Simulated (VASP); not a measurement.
# Sr3SbP in VASP: notebook, part 3 of 3

VASP 6.6.1.

### 5 Single point, PBEsol (strain +0.000 along x and y, +0.030 along z)

Contents of INCAR:

```
SYSTEM = Sr3SbP
PREC = Accurate
ENCUT = 520
EDIFF = 1E-6
ISMEAR = 0
SIGMA = 0.03
LREAL = .FALSE.
LASPH = .TRUE.
NELM = 100
ALGO = Normal
ISIF = 2
LWAVE = .FALSE.
LCHARG = .FALSE.
GGA = PS
NBANDS = 28
```

Contents of KPOINTS:

```
Automatic mesh
0
G
  6 6 6
  0 0 0
```

Contents of POSCAR:

```
Sr3SbP
1.0
    5.7400000000      0.0000000000      0.0000000000
    0.0000000000      5.7400000000      0.0000000000
    0.0000000000      0.0000000000      5.9122000000
Sr Sb P
3 1 1
Direct
    0.0000000000      0.5000000000      0.5000000000
    0.5000000000      0.0000000000      0.5000000000
    0.5000000000      0.5000000000      0.0000000000
    0.0000000000      0.0000000000      0.0000000000
    0.5000000000      0.5000000000      0.5000000000
```

Potentials or basis: VASP PAW PBE potentials, release 64 (Sr_sv, Sb, P).

Run with:

```console
> cat potpaw_PBE.64/Sr_sv/POTCAR potpaw_PBE.64/Sb/POTCAR potpaw_PBE.64/P/POTCAR > POTCAR
> mpirun -np 1 vasp_std > vasp.out
```

OUTCAR:

```text
SYSTEM = Sr3SbP
   PREC = Accurate
   ENCUT = 520
   EDIFF = 1E-6
   ISMEAR = 0
   LREAL = .FALSE.
   LASPH = .TRUE.
   NELM = 100
   ISIF = 2
   GGA = PS

 ion  position               nearest neighbor table
   1  0.000  0.500  0.500-   5 2.87   5 2.87   2 4.06   2 4.06   2 4.06   2 4.06   4 4.12   4 4.12
                             4 4.12   3 4.12   3 4.12   3 4.12   3 4.12   4 4.12
   2  0.500  0.000  0.500-   5 2.87   5 2.87   1 4.06   1 4.06   1 4.06   1 4.06   4 4.12   3 4.12
                             3 4.12   3 4.12   3 4.12   4 4.12   4 4.12   4 4.12
   3  0.500  0.500  0.000-   5 2.96   5 2.96   4 4.06   4 4.06   4 4.06   4 4.06   1 4.12   2 4.12
                             2 4.12   2 4.12   1 4.12   1 4.12   1 4.12   2 4.12
   4  0.000  0.000  0.000-   3 4.06   3 4.06   3 4.06   3 4.06   2 4.12   1 4.12   2 4.12   1 4.12
                             2 4.12   1 4.12   2 4.12   1 4.12
   5  0.500  0.500  0.500-   1 2.87   2 2.87   2 2.87   1 2.87   3 2.96   3 2.96

  LATTYP: Found a simple tetragonal cell.
 ALAT       =     5.7400000000
 C/A-ratio  =     1.0300000000

  Lattice vectors:

 A1 = (   5.7400000000,   0.0000000000,   0.0000000000)
 A2 = (   0.0000000000,   5.7400000000,   0.0000000000)
 A3 = (   0.0000000000,   0.0000000000,   5.9122000000)

Analysis of symmetry for initial positions (statically):
=====================================================================
 Subroutine PRICEL returns:
 Original cell was already a primitive cell.

 Routine SETGRP: Setting up the symmetry group for a
 simple tetragonal supercell.

 Subroutine GETGRP returns: Found 16 space group operations
 (whereof 16 operations were pure point group operations)
 out of a pool of 16 trial point group operations.

The static configuration has the point symmetry D_4h.

Analysis of symmetry for dynamics (positions and initial velocities):
=====================================================================
 Subroutine PRICEL returns:
 Original cell was already a primitive cell.

 Routine SETGRP: Setting up the symmetry group for a
 simple tetragonal supercell.

 Subroutine GETGRP returns: Found 16 space group operations
 (whereof 16 operations were pure point group operations)
 out of a pool of 16 trial point group operations.

The dynamic configuration has the point symmetry D_4h.

 Subroutine INISYM returns: Found 16 space group operations
 (whereof 16 operations are pure point group operations),
 and found     1 'primitive' translations

----------------------------------------------------------------------------------------

                                     Primitive cell

  volume of cell :     194.7928

  direct lattice vectors                    reciprocal lattice vectors
     5.740000000  0.000000000  0.000000000     0.174216028  0.000000000  0.000000000
     0.000000000  5.740000000  0.000000000     0.000000000  0.174216028  0.000000000
     0.000000000  0.000000000  5.912200000     0.000000000  0.000000000  0.169141775

  length of vectors
     5.740000000  5.740000000  5.912200000     0.174216028  0.174216028  0.169141775

  position of ions in fractional coordinates (direct lattice)
     0.000000000  0.500000000  0.500000000
     0.500000000  0.000000000  0.500000000
     0.500000000  0.500000000  0.000000000
     0.000000000  0.000000000  0.000000000
     0.500000000  0.500000000  0.500000000

[... 38 lines left out ...]
  0.333333  0.000000  0.000000      4.000000
  0.500000  0.000000  0.000000      2.000000
  0.166667  0.166667  0.000000      4.000000
  0.333333  0.166667  0.000000      8.000000
[... 16 lines left out ...]
  0.333333  0.000000  0.333333      8.000000
  0.500000  0.000000  0.333333      4.000000
 [... further k-points ...]
   k-points           NKPTS =     40   k-points in BZ     NKDIM =     40   number of bands    NBANDS=     28
   number of dos      NEDOS =    301   number of ions     NIONS =      5
   total plane-waves  NPLWV = 110592
   dimension x,y,z NGX =    48 NGY =   48 NGZ =   48
   dimension x,y,z NGXF=    96 NGYF=   96 NGZF=   96
   ions per type =               3   1   1
   NGX,Y,Z   is equivalent  to a cutoff of  13.90, 13.90, 13.50 a.u.
   NGXF,Y,Z  is equivalent  to a cutoff of  27.80, 27.80, 26.99 a.u.
 SYSTEM =  Sr3SbP
   PREC   = accura    normal or accurate (medium, high low for compatibility)
   ISTART =      0    job   : 0-new  1-cont  2-samecut
   ICHARG =      2    charge: 1-file 2-atom 10-const
   ISPIN  =      1    spin polarized calculation?
   LNONCOLLINEAR =      F non collinear calculations
   LSORBIT =      F    spin-orbit coupling
   LASPH  =      T    aspherical Exc in radial PAW
   ENCUT  =  520.0 eV  38.22 Ry    6.18 a.u.  10.67 10.67 10.99*2*pi/ulx,y,z
   NELM   =    100;   NELMIN=  2; NELMDL= -5     # of ELM steps
   EDIFF  = 0.1E-05   stopping-criterion for ELM
   LREAL  =      F    real-space projection
   EDIFFG = 0.1E-04   stopping-criterion for IOM
   NSW    =      0    number of steps for IOM
   IBRION =     -1    ionic relax: 0-MD 1-quasi-New 2-CG
   NFREE  =      0    steps in history (QN), initial steepest desc. (CG)
   ISIF   =      2    stress and relaxation
   ISYM   =      2    0-nonsym 1-usesym 2-fastsym
   POTIM  = 0.5000    time-step for ionic-motion
   TEBEG  =    0.0;   TEEND  =   0.0 temperature during run
   PSTRESS=    0.0 pullay stress
   NELECT =      40.0000    total number of electrons
   NUPDOWN=      -1.0000    fix difference up-down
   EMIN   =  10.00;   EMAX   =-10.00  energy-range for DOS
   EFERMI =   0.00;   METHOD = LEGACY
   ISMEAR =     0;   SIGMA  =   0.03  broadening in eV -4-tet -1-fermi 0-gaus
   EFERMI_NEDOS =   21; number of points for ismear=-14 and -15
   IALGO  =     38    algorithm
   IMIX   =      4    mixing-type and parameters
     AMIX     =   0.40;   BMIX     =  1.00
     AMIX_MAG =   1.60;   BMIX_MAG =  1.00
  volume/ion in A,a.u.               =      38.96       262.91
  Fermi-wavevector in a.u.,A,eV,Ry     =   0.965837  1.825167 12.692075  0.932841
  Thomas-Fermi vector in A             =   2.095588
   LORBIT       =      0    0 simple, 1 ext, 2 COOP (PROOUT), +10 PAW based schemes
   GGA     = PS    functional components
   LHFCALC =     F    Hartree Fock is set to
   AEXX    =    0.0000 exact exchange contribution
   IVDW    =     0    specifies the selected vdW correction
   LEPSILON=     F    determine dielectric tensor
   LRPA    =     F    only Hartree local field effects (RPA)
 non-spin polarized calculation
 Gauss-broadening in eV      SIGMA  =   0.03
  energy-cutoff  :      520.00
  volume of cell :      194.79
 maximum number of plane-waves:      5276
 NGX is ok and might be reduce to    48
   NGX = 21   NGY = 21   NGZ = 21

 number of electron      40.0000000 magnetization

 Free energy of the ion-electron system (eV)
  ---------------------------------------------------
  ext. energy  EPLUGINS =         0.00000000
  ---------------------------------------------------
  free energy    TOTEN  =       -20.33016566 eV

  energy without entropy =      -20.33016419  energy(sigma->0) =      -20.33016492

 E-fermi :   2.4170     XC(G=0):  -8.1954

 val. band max:        2.3477772182   @ k =   0.0000   0.0000   0.0000
 cond. band min:       2.4820419404   @ k =   0.0000   0.0000   0.0000
 fundamental gap:      0.1342647223
 Fermi energy:         2.4170489150

 k-point     1 :       0.0000    0.0000    0.0000
  band No.  band energies     occupation
      1     -33.2964      2.00000
      2     -33.2017      2.00000
      3     -33.1824      2.00000
      4     -15.4121      2.00000
      5     -15.4121      2.00000
      6     -15.3966      2.00000
[... 733 lines left out ...]
     27       5.8344      0.00000
     28       6.0795      0.00000

 [... further k-points ...]

------------------------ aborting loop because EDIFF is reached ----------------------------------------

  FORCE on cell =-STRESS in cart. coord.  units (eV):
  Direction    XX          YY          ZZ          XY          YZ          ZX
  --------------------------------------------------------------------------------------
  -------------------------------------------------------------------------------------
  Total       -1.6100167     -1.6100167     -4.0210981      0.0000000      0.0000000      0.0000000
  in kB      -13.2424411    -13.2424411    -33.0736671      0.0000000      0.0000000      0.0000000
  external PRESSURE =     -19.8528498 kB  Pullay stress =       0.0000000 kB

 VOLUME and BASIS-vectors are now :
 -----------------------------------------------------------------------------
  energy-cutoff  :      520.00
  volume of cell :      194.79
      direct lattice vectors                 reciprocal lattice vectors
     5.740000000  0.000000000  0.000000000     0.174216028  0.000000000  0.000000000
     0.000000000  5.740000000  0.000000000     0.000000000  0.174216028  0.000000000
     0.000000000  0.000000000  5.912200000     0.000000000  0.000000000  0.169141775

 POSITION                                       TOTAL-FORCE (eV/Angst)
 -----------------------------------------------------------------------------------
      0.00000      2.87000      2.95610         0.000000      0.000000      0.000000
      2.87000      0.00000      2.95610         0.000000      0.000000      0.000000
      2.87000      2.87000      0.00000         0.000000      0.000000      0.000000
      0.00000      0.00000      0.00000         0.000000      0.000000      0.000000
      2.87000      2.87000      2.95610         0.000000      0.000000      0.000000
 -----------------------------------------------------------------------------------
    total drift:                                0.000000      0.000000     -0.000000

  FREE ENERGIE OF THE ION-ELECTRON SYSTEM (eV)
  ---------------------------------------------------
  free  energy   TOTEN  =       -20.3301656611 eV

  energy  without entropy=      -20.3301641859  energy(sigma->0) =      -20.33016492
```

OSZICAR:

```text
N       E                     dE             d eps       ncg     rms          rms(c)
DAV:   1     0.242445939056E+03    0.24245E+03   -0.17630E+04  2240   0.121E+03
DAV:   2     0.536825047443E+00   -0.24191E+03   -0.23710E+03  2716   0.273E+02
DAV:   3    -0.208266560679E+02   -0.21363E+02   -0.21263E+02  3420   0.651E+01
DAV:   4    -0.220575294639E+02   -0.12309E+01   -0.12272E+01  3396   0.154E+01
DAV:   5    -0.221144089655E+02   -0.56880E-01   -0.56875E-01  3344   0.273E+00    0.281E+01
DAV:   6    -0.204972194577E+02    0.16172E+01   -0.36901E+00  2544   0.549E+00    0.198E+01
DAV:   7    -0.204034973634E+02    0.93722E-01   -0.30543E+00  2928   0.592E+00    0.299E+00
DAV:   8    -0.203288876234E+02    0.74610E-01   -0.11266E+00  2760   0.281E+00    0.688E-01
DAV:   9    -0.203303510423E+02   -0.14634E-02   -0.73997E-02  2840   0.856E-01    0.417E-01
DAV:  10    -0.203300445660E+02    0.30648E-03   -0.15928E-02  3008   0.295E-01    0.331E-01
DAV:  11    -0.203301981980E+02   -0.15363E-03   -0.20180E-03  3236   0.224E-01    0.981E-02
DAV:  12    -0.203301575310E+02    0.40667E-04   -0.32032E-04  2872   0.536E-02    0.323E-02
DAV:  13    -0.203301670307E+02   -0.94997E-05   -0.48776E-05  3472   0.318E-02    0.177E-02
DAV:  14    -0.203301658908E+02    0.11399E-05   -0.63874E-06  2752   0.101E-02    0.904E-03
DAV:  15    -0.203301656611E+02    0.22966E-06   -0.15200E-06  2064   0.419E-03
   1 F= -.20330166E+02 E0= -.20330165E+02  d E =-.147523E-05
```

Run time: 5.2 min. Hardware: 1 thread of Oxide Virtual Turin-like, shared host; peak memory 0.41 GiB.

Results:

* Free energy: -20.3302 eV
* Pressure: -2.0 GPa
* Band gap on the k mesh: 0.13 eV

Levels at points of the mesh, in eV from the valence-band top:
```tsv
k point	band 16	band 17	band 18	band 19	band 20	band 21	band 22	band 23	band 24	band 25
(0.00, 0.00, 0.00)	-1.13	-1.13	-0.08	0.00	0.00	0.13	0.62	0.74	1.07	1.07
(0.50, 0.00, 0.00)	-2.00	-1.30	-1.14	-0.84	-0.74	1.34	1.41	1.64	2.71	2.79
(0.50, 0.50, 0.00)	-2.82	-1.52	-1.13	-1.13	-0.87	1.72	1.94	1.94	2.08	2.82
(0.00, 0.00, 0.50)	-2.01	-1.09	-1.09	-0.73	-0.73	1.35	1.47	1.63	2.52	2.77
(0.50, 0.00, 0.50)	-2.81	-1.33	-1.11	-1.11	-0.79	1.67	1.98	2.02	2.18	2.69
(0.50, 0.50, 0.50)	-2.77	-2.76	-1.17	-1.17	-1.15	1.84	1.84	2.02	2.51	3.02
```

Caveat: the cell differs from its parent crystal (strain +0.000 along x and y, +0.030 along z); semilocal functionals underestimate gaps, and a narrow one can read as zero; the PAW data sets were made with another functional, which shifts forces and pressure a little; spin-orbit coupling is left out, which moves the levels of the heavy elements.

### 6 The runs side by side

| cell | gap on the mesh (eV) | pressure (GPa) |
| --- | --- | --- |
| a = 5.568 Å, 5 atoms | 0.45 | 2.0 |
| a = 5.568, b = 5.568, c = 5.740 Å, 5 atoms | 0.29 | 0.9 |
| a = 5.740, b = 5.740, c = 5.568 Å, 5 atoms | 0.21 | -0.2 |
| a = 5.740, b = 5.740, c = 5.912 Å, 5 atoms | 0.13 | -2.0 |

Alike in all rows: task single point; level PBEsol; potentials or basis VASP PAW PBE potentials, release 64 (Sr_sv, Sb, P); no spin polarisation; k mesh 6 × 6 × 6; cutoff (eV) 520; smearing gaussian 0.03 eV.

Caveats: semilocal functionals underestimate gaps, and a narrow one can read as zero; the PAW data sets were made with another functional, which shifts forces and pressure a little; spin-orbit coupling is left out, which moves the levels of the heavy elements.

Absolute energies hang on the potentials; compare differences alone.
